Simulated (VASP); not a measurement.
# GdO₂: DFT+U with U raised in steps, by symmetry

GdO₂, P2_1/m (no. 11), 6 atoms in the cell. PBEsol, DFT+U, U raised in steps; PAW potentials Gd, O (PBE set).

| Symmetry (ISYM) | U at once less U in steps (meV/atom) | Gap with U at once (eV) |
|---|---|---|
| 0 | 0.0 | 0.00 |
| 2 | 0.0 | 0.00 |

Limits: One magnetic order was run, so the gaps needn't be those of the ground state; other fillings of the same shell may lie lower.

## Input of the first row

INCAR.step1:
```
PREC     = Accurate       # precision mode
ENCUT    = 520            # plane-wave cutoff, eV
EDIFF    = 1E-6           # SCF threshold, eV
NELM     = 200            # most SCF steps
ALGO     = Normal         # electronic algorithm
ISMEAR   = 0              # smearing method
SIGMA    = 0.05           # smearing width, eV
LREAL    = F              # projectors in reciprocal space
LASPH    = T              # aspherical terms in the spheres
LMAXMIX  = 6              # l up to which the mixer works
LORBIT   = 11             # projections on sites
LWAVE    = T              # write WAVECAR
LCHARG   = T              # write CHGCAR
GGA      = PS             # functional
ISPIN    = 2              # spin polarisation
MAGMOM   = 8 8 0 0 0 0    # initial moments
ISYM     = 0            
AMIX     = 0.2          
BMIX     = 1E-4         
AMIX_MAG = 0.8          
BMIX_MAG = 1E-4         
LDAU     = T              # DFT+U
LDAUTYPE = 2            
LDAUL    = 3 -1           # shell
LDAUU    = 0 0            # U, eV
LDAUJ    = 0 0          
LDAUPRINT= 1             
```

INCAR.step2, as INCAR.step1 but for:
```
- LDAUU = 0 0
+ LDAUU = 1 0
+ ISTART = 1
+ ICHARG = 1
```

INCAR.step3, as INCAR.step2 but for:
```
- LDAUU = 1 0
+ LDAUU = 2 0
```

INCAR.step4 to INCAR.step6 change the same tag again: LDAUU = 3 0, 4 0, 5 0.

INCAR.step7, as INCAR.step6 but for:
```
- LWAVE = T
- LCHARG = T
- ISTART = 1
- ICHARG = 1
+ LWAVE = F
+ LCHARG = F
```

KPOINTS:
```
k-points
0
Gamma
  5 5 4
```

POSCAR:
```
GdO2
1.0
    4.1844180000      0.0000000000      0.0000000000
    0.0000000000      3.7287090000      0.0000000000
   -1.5207960000      0.0000000000      5.8898900000
Gd O
2 4
Direct
    0.6809430000      0.7500000000      0.7978790000
    0.3190570000      0.2500000000      0.2021210000
    0.3005240000      0.7500000000      0.4409850000
    0.6994760000      0.2500000000      0.5590150000
    0.2394480000      0.7500000000      0.9567880000
    0.7605520000      0.2500000000      0.0432120000
```

Commands (each step's output is kept before the next begins):
```
cat potpaw_PBE.64/Gd/POTCAR potpaw_PBE.64/O/POTCAR > POTCAR
cp INCAR.step1 INCAR
mpirun -np 4 vasp_std > vasp.out
cp INCAR.step2 INCAR
mpirun -np 4 vasp_std > vasp.out
cp INCAR.step3 INCAR
mpirun -np 4 vasp_std > vasp.out
cp INCAR.step4 INCAR
mpirun -np 4 vasp_std > vasp.out
cp INCAR.step5 INCAR
mpirun -np 4 vasp_std > vasp.out
cp INCAR.step6 INCAR
mpirun -np 4 vasp_std > vasp.out
rm WAVECAR CHGCAR CHG
cp INCAR.step7 INCAR
mpirun -np 4 vasp_std > vasp.out
```

Changes of the last row against the first:
```
(all steps)
- ISYM = 0
+ ISYM = 2
```

VASP 6.6.1 took 970 s on 4 cores (Intel Xeon 6975P-C (Granite Rapids)), a shared host.
